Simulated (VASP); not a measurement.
# InPt3 (Yixunite) (Pm-3m) in VASP: further runs, part 2 of 2

VASP 6.6.1. Earlier steps stand in the parts before.

## (3) Single point, r2SCAN

This run uses another cell than the first one, of 15.54 Å³/atom, 0.906 times its volume.

Input file POSCAR:

```
InPt3
1.0
    3.9613144900      0.0000000000      0.0000000000
    0.0000000000      3.9613144900      0.0000000000
    0.0000000000      0.0000000000      3.9613144900
In Pt
1 3
Direct
    0.0000000000      0.0000000000      0.0000000000
    0.5000000000      0.5000000000      0.0000000000
    0.0000000000      0.5000000000      0.5000000000
    0.5000000000      0.0000000000      0.5000000000
```

Input file INCAR.step1:

```
SYSTEM = InPt3
PREC = Accurate ; ENCUT = 550
ISMEAR = -1 ; SIGMA = 0.1
LREAL = .False. ; LASPH = .True.
NELM = 120 ; NBANDS = 42
GGA = PE ; ALGO = Normal
EDIFF = 1E-5 ; LWAVE = .True.
LCHARG = .False. ; GGA_COMPAT = .False.
```

Input file INCAR.step2:

```
SYSTEM = InPt3
PREC = Accurate ; ENCUT = 550
EDIFF = 1E-6 ; ISMEAR = -1
SIGMA = 0.1 ; LREAL = .False.
LASPH = .True. ; NELM = 120
ALGO = Normal ; ISIF = 2
LWAVE = .False. ; LCHARG = .False.
METAGGA = R2SCAN ; LMIXTAU = .True.
NBANDS = 42 ; ISTART = 1
GGA_COMPAT = .False.
```

Input file KPOINTS:

```
Automatic mesh
0
Gamma
  8 8 8
  0 0 0
```

Potentials or basis: VASP PAW PBE potentials, release 64 (In_d, Pt_sv_GW).

Run with:

```bash
$ cat potpaw_PBE.64/In_d/POTCAR potpaw_PBE.64/Pt_sv_GW/POTCAR > POTCAR
$ cp INCAR.step1 INCAR
$ mpirun -np 1 vasp_std > vasp.out
$ cp INCAR.step2 INCAR
$ mpirun -np 1 vasp_std > vasp.out
```

OUTCAR:

```text
SYSTEM = InPt3
   PREC = Accurate
   ENCUT = 550
   EDIFF = 1E-6
   ISMEAR = -1
   LREAL = .False.
   LASPH = .True.
   NELM = 120
   ISIF = 2
   METAGGA = R2SCAN
   ISTART = 1

 ion  position               nearest neighbor table
   1  0.000  0.000  0.000-   2 2.80   3 2.80   4 2.80   3 2.80   4 2.80   2 2.80   3 2.80   3 2.80
                             2 2.80   4 2.80   4 2.80   2 2.80
   2  0.500  0.500  0.000-   1 2.80   3 2.80   4 2.80   3 2.80   4 2.80   1 2.80   4 2.80   4 2.80
                             1 2.80   3 2.80   3 2.80   1 2.80
   3  0.000  0.500  0.500-   1 2.80   2 2.80   4 2.80   1 2.80   2 2.80   1 2.80   4 2.80   1 2.80
                             2 2.80   4 2.80   2 2.80   4 2.80
   4  0.500  0.000  0.500-   1 2.80   2 2.80   3 2.80   1 2.80   2 2.80   2 2.80   3 2.80   2 2.80
                             1 2.80   3 2.80   1 2.80   3 2.80

  LATTYP: Found a simple cubic cell.
 ALAT       =     3.9613144900

  Lattice vectors:

 A1 = (   3.9613144900,   0.0000000000,   0.0000000000)
 A2 = (   0.0000000000,   3.9613144900,   0.0000000000)
 A3 = (   0.0000000000,   0.0000000000,   3.9613144900)

Analysis of symmetry for initial positions (statically):
=====================================================================
 Subroutine PRICEL returns:
 Original cell was already a primitive cell.

 Routine SETGRP: Setting up the symmetry group for a
 simple cubic supercell.

 Subroutine GETGRP returns: Found 48 space group operations
 (whereof 48 operations were pure point group operations)
 out of a pool of 48 trial point group operations.

The static configuration has the point symmetry O_h .

Analysis of symmetry for dynamics (positions and initial velocities):
=====================================================================
 Subroutine PRICEL returns:
 Original cell was already a primitive cell.

 Routine SETGRP: Setting up the symmetry group for a
 simple cubic supercell.

 Subroutine GETGRP returns: Found 48 space group operations
 (whereof 48 operations were pure point group operations)
 out of a pool of 48 trial point group operations.

The dynamic configuration has the point symmetry O_h .

 Subroutine INISYM returns: Found 48 space group operations
 (whereof 48 operations are pure point group operations),
 and found     1 'primitive' translations

----------------------------------------------------------------------------------------

                                     Primitive cell

  volume of cell :      62.1610

  direct lattice vectors                    reciprocal lattice vectors
     3.961314490  0.000000000  0.000000000     0.252441457  0.000000000  0.000000000
     0.000000000  3.961314490  0.000000000     0.000000000  0.252441457  0.000000000
     0.000000000  0.000000000  3.961314490     0.000000000  0.000000000  0.252441457

  length of vectors
     3.961314490  3.961314490  3.961314490     0.252441457  0.252441457  0.252441457

  position of ions in fractional coordinates (direct lattice)
     0.000000000  0.000000000  0.000000000
     0.500000000  0.500000000  0.000000000
     0.000000000  0.500000000  0.500000000
     0.500000000  0.000000000  0.500000000

  ion indices of the primitive-cell ions
   primitive index   ion index
                 1           1
                 2           2
                 3           3
                 4           4

----------------------------------------------------------------------------------------

 KPOINTS: Automatic mesh

Automatic generation of k-mesh.
 Grid dimensions read from file:
 generate k-points for:    8    8    8

 Generating k-lattice:

  Cartesian coordinates                     Fractional coordinates (reciprocal lattice)
     0.031555182  0.000000000  0.000000000     0.125000000  0.000000000  0.000000000
     0.000000000  0.031555182  0.000000000     0.000000000  0.125000000  0.000000000
     0.000000000  0.000000000  0.031555182     0.000000000  0.000000000  0.125000000

  Length of vectors
     0.031555182  0.031555182  0.031555182

  Shift w.r.t. Gamma in fractional coordinates (k-lattice)
     0.000000000  0.000000000  0.000000000

 Subroutine IBZKPT returns following result:
 ===========================================

 Found     35 irreducible k-points:

 Following reciprocal coordinates:
            Coordinates               Weight
  0.000000  0.000000  0.000000      1.000000
  0.125000  0.000000  0.000000      6.000000
  0.250000  0.000000  0.000000      6.000000
  0.375000  0.000000  0.000000      6.000000
  0.500000  0.000000  0.000000      3.000000
  0.125000  0.125000  0.000000     12.000000
[... 16 lines left out ...]
  0.375000  0.375000  0.125000     24.000000
  0.500000  0.375000  0.125000     24.000000
 [... further k-points ...]
   k-points           NKPTS =     35   k-points in BZ     NKDIM =     35   number of bands    NBANDS=     42
   number of dos      NEDOS =    301   number of ions     NIONS =      4
   total plane-waves  NPLWV =  27000
   dimension x,y,z NGX =    30 NGY =   30 NGZ =   30
   dimension x,y,z NGXF=    60 NGYF=   60 NGZF=   60
   ions per type =               1   3
   NGX,Y,Z   is equivalent  to a cutoff of  12.59, 12.59, 12.59 a.u.
   NGXF,Y,Z  is equivalent  to a cutoff of  25.18, 25.18, 25.18 a.u.
 SYSTEM =  InPt3
   PREC   = accura    normal or accurate (medium, high low for compatibility)
   ISTART =      1    job   : 0-new  1-cont  2-samecut
   ICHARG =      0    charge: 1-file 2-atom 10-const
   ISPIN  =      1    spin polarized calculation?
   LNONCOLLINEAR =      F non collinear calculations
   LSORBIT =      F    spin-orbit coupling
   LASPH  =      T    aspherical Exc in radial PAW
   ENCUT  =  550.0 eV  40.42 Ry    6.36 a.u.   7.57  7.57  7.57*2*pi/ulx,y,z
   NELM   =    120;   NELMIN=  2; NELMDL=  0     # of ELM steps
   EDIFF  = 0.1E-05   stopping-criterion for ELM
   LREAL  =      F    real-space projection
   EDIFFG = 0.1E-04   stopping-criterion for IOM
   NSW    =      0    number of steps for IOM
   IBRION =     -1    ionic relax: 0-MD 1-quasi-New 2-CG
   NFREE  =      0    steps in history (QN), initial steepest desc. (CG)
   ISIF   =      2    stress and relaxation
   ISYM   =      2    0-nonsym 1-usesym 2-fastsym
   POTIM  = 0.5000    time-step for ionic-motion
   TEBEG  =    0.0;   TEEND  =   0.0 temperature during run
   PSTRESS=    0.0 pullay stress
   NELECT =      67.0000    total number of electrons
   NUPDOWN=      -1.0000    fix difference up-down
   EMIN   =  10.00;   EMAX   =-10.00  energy-range for DOS
   EFERMI =   0.00;   METHOD = LEGACY
   ISMEAR =    -1;   SIGMA  =   0.10  broadening in eV -4-tet -1-fermi 0-gaus
   EFERMI_NEDOS =   21; number of points for ismear=-14 and -15
   IALGO  =     38    algorithm
   IMIX   =      4    mixing-type and parameters
     AMIX     =   0.40;   BMIX     =  1.00
     AMIX_MAG =   1.60;   BMIX_MAG =  1.00
  volume/ion in A,a.u.               =      15.54       104.87
  Fermi-wavevector in a.u.,A,eV,Ry     =   1.678522  3.171947 38.333558  2.817437
  Thomas-Fermi vector in A             =   2.762596
   LORBIT       =      0    0 simple, 1 ext, 2 COOP (PROOUT), +10 PAW based schemes
   METAGGA = R2SCAN    functional components
   LHFCALC =     F    Hartree Fock is set to
   AEXX    =    0.0000 exact exchange contribution
   IVDW    =     0    specifies the selected vdW correction
   LEPSILON=     F    determine dielectric tensor
   LRPA    =     F    only Hartree local field effects (RPA)
 non-spin polarized calculation
  energy-cutoff  :      550.00
  volume of cell :       62.16
 maximum number of plane-waves:      1856
   NGX = 15   NGY = 15   NGZ = 15

 number of electron      67.0000025 magnetization

 Free energy of the ion-electron system (eV)
  ---------------------------------------------------
  ext. energy  EPLUGINS =         0.00000000
  ---------------------------------------------------
  free energy    TOTEN  =      -178.47300569 eV

  energy without entropy =     -178.38760793  energy(sigma->0) =     -178.43030681

 E-fermi :  11.0030     XC(G=0): -14.8029

 val. band max:       10.9893737414   @ k =   0.3750   0.2500   0.2500
 cond. band min:      11.0106262380   @ k =   0.2500   0.2500   0.1250
 fundamental gap:      0.0212524966
 Fermi energy:        11.0030407041

 k-point     1 :       0.0000    0.0000    0.0000
  band No.  band energies     occupation
      1     -89.4181      2.00000
      2     -89.3854      2.00000
      3     -89.3854      2.00000
      4     -43.2033      2.00000
      5     -43.2033      2.00000
      6     -43.2033      2.00000
[... 1069 lines left out ...]
     41      21.5016      0.00000
     42      23.1289      0.00000

 [... further k-points ...]
[... 5 lines left out ...]
  --------------------------------------------------------------------------------------
  -------------------------------------------------------------------------------------
  Total        3.4034954      3.4034954      3.4034954     -0.0000000     -0.0000000      0.0000000
  in kB       87.7238702     87.7238702     87.7238702     -0.0000000     -0.0000000      0.0000000
  external PRESSURE =      87.7238702 kB  Pullay stress =       0.0000000 kB

 VOLUME and BASIS-vectors are now :
 -----------------------------------------------------------------------------
  energy-cutoff  :      550.00
  volume of cell :       62.16
      direct lattice vectors                 reciprocal lattice vectors
     3.961314490  0.000000000  0.000000000     0.252441457  0.000000000  0.000000000
     0.000000000  3.961314490  0.000000000     0.000000000  0.252441457  0.000000000
     0.000000000  0.000000000  3.961314490     0.000000000  0.000000000  0.252441457

 POSITION                                       TOTAL-FORCE (eV/Angst)
 -----------------------------------------------------------------------------------
      0.00000      0.00000      0.00000         0.000000      0.000000      0.000000
      1.98066      1.98066      0.00000         0.000000      0.000000      0.000000
      0.00000      1.98066      1.98066         0.000000      0.000000      0.000000
      1.98066      0.00000      1.98066         0.000000      0.000000      0.000000
 -----------------------------------------------------------------------------------
    total drift:                                0.000000      0.000000     -0.000000

  FREE ENERGIE OF THE ION-ELECTRON SYSTEM (eV)
  ---------------------------------------------------
  free  energy   TOTEN  =      -178.4730056857 eV

  energy  without entropy=     -178.3876079295  energy(sigma->0) =     -178.43030681
```

Run time: 3.9 min. Hardware: 1 thread of Intel Xeon Platinum 8559C (Emerald Rapids), shared host; peak memory 0.23 GiB.

What came out:

```yaml
Free_energy: -178.4730 eV
Pressure: 8.8 GPa
```

Levels at points of the mesh, in eV from the Fermi level:
```
           k point  band 30  band 31  band 32  band 33  band 34  band 35  band 36  band 37  band 38  band 39
(0.00, 0.00, 0.00)    -0.05     0.36     0.36     0.36     0.54     0.54     0.54     6.40     7.65     7.65
(0.50, 0.00, 0.00)    -2.22    -2.22    -2.13    -0.91     0.55     4.58     6.27     6.27     6.68     6.68
(0.50, 0.50, 0.00)    -2.63    -1.99    -1.82    -1.68    -0.55     1.63     1.63     7.83     9.76     9.76
(0.50, 0.50, 0.50)    -2.05    -1.73    -1.73    -0.26     0.05     0.05     0.05     3.67     4.65     4.65
```

Caveat: the PAW data sets were made with another functional, which shifts forces and pressure a little; spin-orbit coupling is left out, which moves the levels of the heavy elements.

## (4) Single point, r2SCAN

This run uses another cell than the first one, of 15.86 Å³/atom, 0.925 times its volume.

Input file POSCAR:

```
InPt3
1.0
    3.9886347700      0.0000000000      0.0000000000
    0.0000000000      3.9886347700      0.0000000000
    0.0000000000      0.0000000000      3.9886347700
In Pt
1 3
Direct
    0.0000000000      0.0000000000      0.0000000000
    0.5000000000      0.5000000000      0.0000000000
    0.0000000000      0.5000000000      0.5000000000
    0.5000000000      0.0000000000      0.5000000000
```

Input file INCAR.step1:

```
ALGO = Normal
EDIFF = 1E-5
ENCUT = 550
GGA = PE
GGA_COMPAT = False
ISMEAR = -1
LASPH = True
LCHARG = False
LREAL = False
LWAVE = True
NBANDS = 42
NELM = 120
PREC = Accurate
SIGMA = 0.1
```

Input file INCAR.step2:

```
ALGO = Normal
EDIFF = 1E-6
ENCUT = 550
GGA_COMPAT = False
ISIF = 2
ISMEAR = -1
ISTART = 1
LASPH = True
LCHARG = False
LMIXTAU = True
LREAL = False
LWAVE = False
METAGGA = R2SCAN
NBANDS = 42
NELM = 120
PREC = Accurate
SIGMA = 0.1
```

Input file KPOINTS:

```
k-points
0
Gamma
  8 8 8
```

Run with:

```bash
$ cat potpaw_PBE.64/In_d/POTCAR potpaw_PBE.64/Pt_sv_GW/POTCAR > POTCAR
$ cp INCAR.step1 INCAR
$ mpirun -np 1 vasp_std > vasp.out
$ cp INCAR.step2 INCAR
$ mpirun -np 1 vasp_std > vasp.out
```

Run time: 2.1 min. Hardware: 1 thread of Intel Xeon 6975P-C (Granite Rapids), shared host; peak memory 0.24 GiB.

It converged, with:

```yaml
Free_energy: -178.5348 eV
Pressure: 3.5 GPa
```

Levels at points of the mesh, in eV from the Fermi level:
| k point | band 31 | band 32 | band 33 | band 34 | band 35 | band 36 | band 37 | band 38 |
| --- | --- | --- | --- | --- | --- | --- | --- | --- |
| (0.00, 0.00, 0.00) | 0.41 | 0.41 | 0.41 | 0.52 | 0.52 | 0.52 | 6.19 | 7.46 |
| (0.50, 0.00, 0.00) | -2.15 | -2.06 | -0.89 | 0.52 | 4.46 | 6.18 | 6.18 | 6.60 |
| (0.50, 0.50, 0.00) | -1.95 | -1.76 | -1.62 | -0.54 | 1.58 | 1.58 | 7.72 | 9.61 |
| (0.50, 0.50, 0.50) | -1.68 | -1.68 | -0.18 | 0.04 | 0.04 | 0.04 | 3.52 | 4.52 |

Caveat: the PAW data sets were made with another functional, which shifts forces and pressure a little; spin-orbit coupling is left out, which moves the levels of the heavy elements.

## (5) The runs side by side

```tsv
potentials or basis	cell	cutoff (eV)	second run	gap on the mesh (eV)	pressure (GPa)
VASP PAW PBE potentials, release 64 (In_d, Pt)	a = 4.094 Å, 4 atoms	520	-	none	-10.4
VASP PAW PBE potentials, release 64 (In_d, Pt_sv_GW)	a = 3.961 Å, 4 atoms	550	valence_matched	none	8.8
VASP PAW PBE potentials, release 64 (In_d, Pt_sv_GW)	a = 3.989 Å, 4 atoms	550	valence_matched	none	3.5
```

Alike in all rows: task single point; level r2SCAN; no spin polarisation; k mesh 8 × 8 × 8; smearing fermi-dirac 0.1 eV.

Caveats: the PAW data sets were made with another functional, which shifts forces and pressure a little; spin-orbit coupling is left out, which moves the levels of the heavy elements.

Total energies depend on the potentials used, so only differences within one code and one set of settings carry meaning.
